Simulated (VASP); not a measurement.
# Ba3AsN (P1) in VASP: single point with PBEsol

Aim: the single point of Ba3AsN with PBEsol.

Program: VASP 6.6.1. These are calculated values, not measurements. Logs are shortened: lines on timing, memory, paths and dates and some standing lists are left out, and cuts for length are marked.

### Step 1. The cell of the first run

The typed cell holds 5 atoms: a = 5.488 Å, b = 5.488 Å, c = 5.488 Å, α = 90.00°, β = 90.00°, γ = 90.00°.

### Step 2. Single point, PBEsol

INCAR

```
SYSTEM = Ba3AsN
  PREC = Accurate
  ENCUT = 600
  EDIFF = 1E-6
  ISMEAR = 0
  SIGMA = 0.01
  LREAL = .FALSE.
  LASPH = .TRUE.
  NELM = 120
  ALGO = Normal
  ISIF = 2
  LWAVE = .FALSE.
  LCHARG = .FALSE.
  GGA = PS
  NBANDS = 28
  GGA_COMPAT = .FALSE.
```

KPOINTS

```
Automatic mesh
0
G
  3 3 3
  0 0 0
```

POSCAR

```
Ba3AsN
1.0
    5.4875850000      0.0000000000      0.0000000000
    0.0000000000      5.4875850000      0.0000000000
    0.0000000000      0.0000000000      5.4875850000
Ba As N
3 1 1
Direct
    0.0161934572      0.4566564273      0.5076240912
    0.4943284972     -0.0134758180      0.4557674664
    0.5459089973      0.5084841754     -0.0143285995
   -0.0233422080      0.0257683067      0.0253224154
    0.4766674049      0.5260440282      0.5251364191
```

Potentials or basis: VASP PAW PBE potentials, release 64 (Ba_sv, As, N).

On the command line:

```console
$ cat potpaw_PBE.64/Ba_sv/POTCAR potpaw_PBE.64/As/POTCAR potpaw_PBE.64/N/POTCAR > POTCAR
$ mpirun -np 1 vasp_std > vasp.out
```

OUTCAR:

```text
SYSTEM = Ba3AsN
   PREC = Accurate
   ENCUT = 600
   EDIFF = 1E-6
   ISMEAR = 0
   LREAL = .FALSE.
   LASPH = .TRUE.
   NELM = 120
   ISIF = 2
   GGA = PS

 ion  position               nearest neighbor table
   1  0.016  0.457  0.508-   5 2.56   5 2.99   4 3.56   2 3.69   3 3.69   4 3.70   2 3.86   3 3.87
                             3 3.93   2 3.93   3 4.09   2 4.09
   2  0.494  0.987  0.456-   5 2.56   5 2.99   4 3.55   3 3.69   1 3.69   4 3.70   1 3.86   3 3.87
                             3 3.93   1 3.93   1 4.09   3 4.09
   3  0.546  0.508  0.986-   5 2.56   5 2.99   4 3.56   2 3.69   1 3.69   4 3.70   2 3.87   1 3.87
                             1 3.93   2 3.93   1 4.09   2 4.09
   4  0.977  0.026  0.025-   2 3.55   1 3.56   3 3.56   3 3.70   2 3.70   1 3.70
   5  0.477  0.526  0.525-   1 2.56   2 2.56   3 2.56   3 2.99   2 2.99   1 2.99

  LATTYP: Found a simple cubic cell.
 ALAT       =     5.4875850000

  Lattice vectors:

 A1 = (   5.4875850000,   0.0000000000,   0.0000000000)
 A2 = (   0.0000000000,   5.4875850000,   0.0000000000)
 A3 = (   0.0000000000,   0.0000000000,   5.4875850000)

Analysis of symmetry for initial positions (statically):
=====================================================================
 Subroutine PRICEL returns:
 Original cell was already a primitive cell.

 Routine SETGRP: Setting up the symmetry group for a
 simple cubic supercell.

 Subroutine GETGRP returns: Found  1 space group operations
 (whereof  1 operations were pure point group operations)
 out of a pool of 48 trial point group operations.

The static configuration has the point symmetry C_1 .

Analysis of symmetry for dynamics (positions and initial velocities):
=====================================================================
 Subroutine PRICEL returns:
 Original cell was already a primitive cell.

 Routine SETGRP: Setting up the symmetry group for a
 simple cubic supercell.

 Subroutine GETGRP returns: Found  1 space group operations
 (whereof  1 operations were pure point group operations)
 out of a pool of 48 trial point group operations.

The dynamic configuration has the point symmetry C_1 .

 Subroutine INISYM returns: Found  1 space group operations
 (whereof  1 operations are pure point group operations),
 and found     1 'primitive' translations

----------------------------------------------------------------------------------------

                                     Primitive cell

  volume of cell :     165.2509

  direct lattice vectors                    reciprocal lattice vectors
     5.487585000  0.000000000  0.000000000     0.182229524  0.000000000  0.000000000
     0.000000000  5.487585000  0.000000000     0.000000000  0.182229524  0.000000000
     0.000000000  0.000000000  5.487585000     0.000000000  0.000000000  0.182229524

  length of vectors
     5.487585000  5.487585000  5.487585000     0.182229524  0.182229524  0.182229524

  position of ions in fractional coordinates (direct lattice)
     0.016193457  0.456656427  0.507624091
     0.494328497  0.986524182  0.455767466
     0.545908997  0.508484175  0.985671401
     0.976657792  0.025768307  0.025322415
     0.476667405  0.526044028  0.525136419

  ion indices of the primitive-cell ions
   primitive index   ion index
                 1           1
                 2           2
                 3           3
                 4           4
                 5           5

----------------------------------------------------------------------------------------

 KPOINTS: Automatic mesh

Automatic generation of k-mesh.
 Grid dimensions read from file:
 generate k-points for:    3    3    3

 Generating k-lattice:

  Cartesian coordinates                     Fractional coordinates (reciprocal lattice)
     0.060743175  0.000000000  0.000000000     0.333333333  0.000000000  0.000000000
     0.000000000  0.060743175  0.000000000     0.000000000  0.333333333  0.000000000
     0.000000000  0.000000000  0.060743175     0.000000000  0.000000000  0.333333333

  Length of vectors
     0.060743175  0.060743175  0.060743175

  Shift w.r.t. Gamma in fractional coordinates (k-lattice)
     0.000000000  0.000000000  0.000000000

 Subroutine IBZKPT returns following result:
 ===========================================

 Found     14 irreducible k-points:

 Following reciprocal coordinates:
            Coordinates               Weight
  0.000000  0.000000  0.000000      1.000000
  0.333333  0.000000  0.000000      2.000000
  0.000000  0.333333  0.000000      2.000000
  0.000000  0.000000  0.333333      2.000000
  0.333333  0.333333  0.000000      2.000000
  0.000000  0.333333  0.333333      2.000000
  0.333333  0.000000  0.333333      2.000000
 -0.333333  0.333333  0.000000      2.000000
 -0.333333  0.000000  0.333333      2.000000
  0.000000 -0.333333  0.333333      2.000000
  0.333333  0.333333  0.333333      2.000000
 -0.333333  0.333333  0.333333      2.000000
 -0.333333 -0.333333  0.333333      2.000000
  0.333333 -0.333333  0.333333      2.000000
   k-points           NKPTS =     14   k-points in BZ     NKDIM =     14   number of bands    NBANDS=     28
   number of dos      NEDOS =    301   number of ions     NIONS =      5
   total plane-waves  NPLWV = 110592
   dimension x,y,z NGX =    48 NGY =   48 NGZ =   48
   dimension x,y,z NGXF=    96 NGYF=   96 NGZF=   96
   ions per type =               3   1   1
   NGX,Y,Z   is equivalent  to a cutoff of  14.54, 14.54, 14.54 a.u.
   NGXF,Y,Z  is equivalent  to a cutoff of  29.08, 29.08, 29.08 a.u.
 SYSTEM =  Ba3AsN
   PREC   = accura    normal or accurate (medium, high low for compatibility)
   ISTART =      0    job   : 0-new  1-cont  2-samecut
   ICHARG =      2    charge: 1-file 2-atom 10-const
   ISPIN  =      1    spin polarized calculation?
   LNONCOLLINEAR =      F non collinear calculations
   LSORBIT =      F    spin-orbit coupling
   LASPH  =      T    aspherical Exc in radial PAW
   ENCUT  =  600.0 eV  44.10 Ry    6.64 a.u.  10.96 10.96 10.96*2*pi/ulx,y,z
   NELM   =    120;   NELMIN=  2; NELMDL= -5     # of ELM steps
   EDIFF  = 0.1E-05   stopping-criterion for ELM
   LREAL  =      F    real-space projection
   EDIFFG = 0.1E-04   stopping-criterion for IOM
   NSW    =      0    number of steps for IOM
   IBRION =     -1    ionic relax: 0-MD 1-quasi-New 2-CG
   NFREE  =      0    steps in history (QN), initial steepest desc. (CG)
   ISIF   =      2    stress and relaxation
   ISYM   =      2    0-nonsym 1-usesym 2-fastsym
   POTIM  = 0.5000    time-step for ionic-motion
   TEBEG  =    0.0;   TEEND  =   0.0 temperature during run
   PSTRESS=    0.0 pullay stress
   NELECT =      40.0000    total number of electrons
   NUPDOWN=      -1.0000    fix difference up-down
   EMIN   =  10.00;   EMAX   =-10.00  energy-range for DOS
   EFERMI =   0.00;   METHOD = LEGACY
   ISMEAR =     0;   SIGMA  =   0.01  broadening in eV -4-tet -1-fermi 0-gaus
   EFERMI_NEDOS =   21; number of points for ismear=-14 and -15
   IALGO  =     38    algorithm
   IMIX   =      4    mixing-type and parameters
     AMIX     =   0.40;   BMIX     =  1.00
     AMIX_MAG =   1.60;   BMIX_MAG =  1.00
  volume/ion in A,a.u.               =      33.05       223.03
  Fermi-wavevector in a.u.,A,eV,Ry     =   1.020266  1.928024 14.162895  1.040943
  Thomas-Fermi vector in A             =   2.153826
   LORBIT       =      0    0 simple, 1 ext, 2 COOP (PROOUT), +10 PAW based schemes
   GGA     = PS    functional components
   LHFCALC =     F    Hartree Fock is set to
   AEXX    =    0.0000 exact exchange contribution
   IVDW    =     0    specifies the selected vdW correction
   LEPSILON=     F    determine dielectric tensor
   LRPA    =     F    only Hartree local field effects (RPA)
 non-spin polarized calculation
 Gauss-broadening in eV      SIGMA  =   0.01
  energy-cutoff  :      600.00
  volume of cell :      165.25
 maximum number of plane-waves:      5554
 NGX is ok and might be reduce to    48
   NGX = 21   NGY = 21   NGZ = 21

 number of electron      40.0000000 magnetization

 Free energy of the ion-electron system (eV)
  ---------------------------------------------------
  ext. energy  EPLUGINS =         0.00000000
  ---------------------------------------------------
  free energy    TOTEN  =       -23.69121697 eV

  energy without entropy =      -23.69121697  energy(sigma->0) =      -23.69121697

 E-fermi :   2.1433     XC(G=0):  -8.8615

 val. band max:        2.0944494695   @ k =   0.0000   0.3333   0.0000
 cond. band min:       2.9064478087   @ k =   0.0000   0.0000   0.0000
 fundamental gap:      0.8119983392
 Fermi energy:         2.1432696260

 k-point     1 :       0.0000    0.0000    0.0000
  band No.  band energies     occupation
      1     -25.3926      2.00000
      2     -25.1437      2.00000
      3     -25.1430      2.00000
      4     -11.3467      2.00000
      5     -11.1318      2.00000
      6     -11.1317      2.00000
[... 20 lines left out ...]
     27       6.3360      0.00000
     28       6.4541      0.00000

 k-point     2 :       0.3333    0.0000    0.0000
  band No.  band energies     occupation
      1     -25.3413      2.00000
      2     -25.2049      2.00000
      3     -25.1326      2.00000
      4     -11.4490      2.00000
      5     -11.0277      2.00000
      6     -10.9197      2.00000
[... 20 lines left out ...]
     27       5.5865      0.00000
     28       6.8562      0.00000

 k-point     3 :       0.0000    0.3333    0.0000
  band No.  band energies     occupation
      1     -25.3413      2.00000
      2     -25.2046      2.00000
      3     -25.1328      2.00000
      4     -11.4487      2.00000
      5     -11.0276      2.00000
      6     -10.9198      2.00000
[... 306 lines left out ...]
      3     -25.1884      2.00000
      4     -12.1588      2.00000
      5     -11.0222      2.00000
      6     -10.9699      2.00000
[... 20 lines left out ...]
     27       5.8052      0.00000
     28       6.4610      0.00000

 k-point    14 :       0.3333   -0.3333    0.3333
  band No.  band energies     occupation
      1     -25.2727      2.00000
      2     -25.2123      2.00000
      3     -25.1884      2.00000
      4     -12.1588      2.00000
      5     -11.0222      2.00000
      6     -10.9697      2.00000
[... 20 lines left out ...]
     27       5.8051      0.00000
     28       6.4602      0.00000

------------------------ aborting loop because EDIFF is reached ----------------------------------------

  FORCE on cell =-STRESS in cart. coord.  units (eV):
  Direction    XX          YY          ZZ          XY          YZ          ZX
  --------------------------------------------------------------------------------------
  -------------------------------------------------------------------------------------
  Total       -1.9373711     -1.9406562     -1.9351318     -0.5217427      0.5252493     -0.5252915
  in kB      -18.7836336    -18.8154847    -18.7619230     -5.0585168      5.0925145     -5.0929238
  external PRESSURE =     -18.7870138 kB  Pullay stress =       0.0000000 kB

 VOLUME and BASIS-vectors are now :
 -----------------------------------------------------------------------------
  energy-cutoff  :      600.00
  volume of cell :      165.25
      direct lattice vectors                 reciprocal lattice vectors
     5.487585000  0.000000000  0.000000000     0.182229524  0.000000000  0.000000000
     0.000000000  5.487585000  0.000000000     0.000000000  0.182229524  0.000000000
     0.000000000  0.000000000  5.487585000     0.000000000  0.000000000  0.182229524

 POSITION                                       TOTAL-FORCE (eV/Angst)
 -----------------------------------------------------------------------------------
      0.08886      2.50594      2.78563        -0.156145     -0.043335     -0.022314
      2.71267      5.41364      2.50106         0.021538      0.155045     -0.043270
      2.99572      2.79035      5.40896         0.044979     -0.022370      0.155364
      5.35949      0.14141      0.13896         0.011141     -0.009897     -0.011631
      2.61575      2.88671      2.88173         0.078486     -0.079442     -0.078148
 -----------------------------------------------------------------------------------
    total drift:                               -0.000238      0.000239      0.000177

  FREE ENERGIE OF THE ION-ELECTRON SYSTEM (eV)
  ---------------------------------------------------
  free  energy   TOTEN  =       -23.6912169703 eV

  energy  without entropy=      -23.6912169702  energy(sigma->0) =      -23.69121697
```

Run time: 2.1 min. Hardware: 1 thread of AMD EPYC 7R43 (Zen 3), shared host; peak memory 0.31 GiB.

Results:

```yaml
Free_energy: -23.6912 eV
Pressure: -1.9 GPa
Largest_force: 0.164 eV/Å
Band_gap_on_the_k_mesh: 0.81 eV (least direct gap 0.83 eV)
```

Forces on the atoms (eV/Å):
```
Ba  -0.156 -0.043 -0.022
Ba   0.022  0.155 -0.043
Ba   0.045 -0.022  0.155
As   0.011 -0.010 -0.012
N    0.078 -0.079 -0.078
```

Stress tensor (GPa, compression positive):
```
-1.88 -0.51 -0.51
-0.51 -1.88  0.51
-0.51  0.51 -1.88
```

Levels at points of the mesh, in eV from the valence-band top:
```tsv
k point	band 16	band 17	band 18	band 19	band 20	band 21	band 22	band 23	band 24	band 25
(0.00, 0.00, 0.00)	-0.50	-0.49	-0.11	-0.02	-0.02	0.81	0.93	0.93	1.62	1.62
```

Caveat: the PAW data sets were made with another functional, which shifts forces and pressure a little; spin-orbit coupling is left out, which moves the levels of the heavy elements.
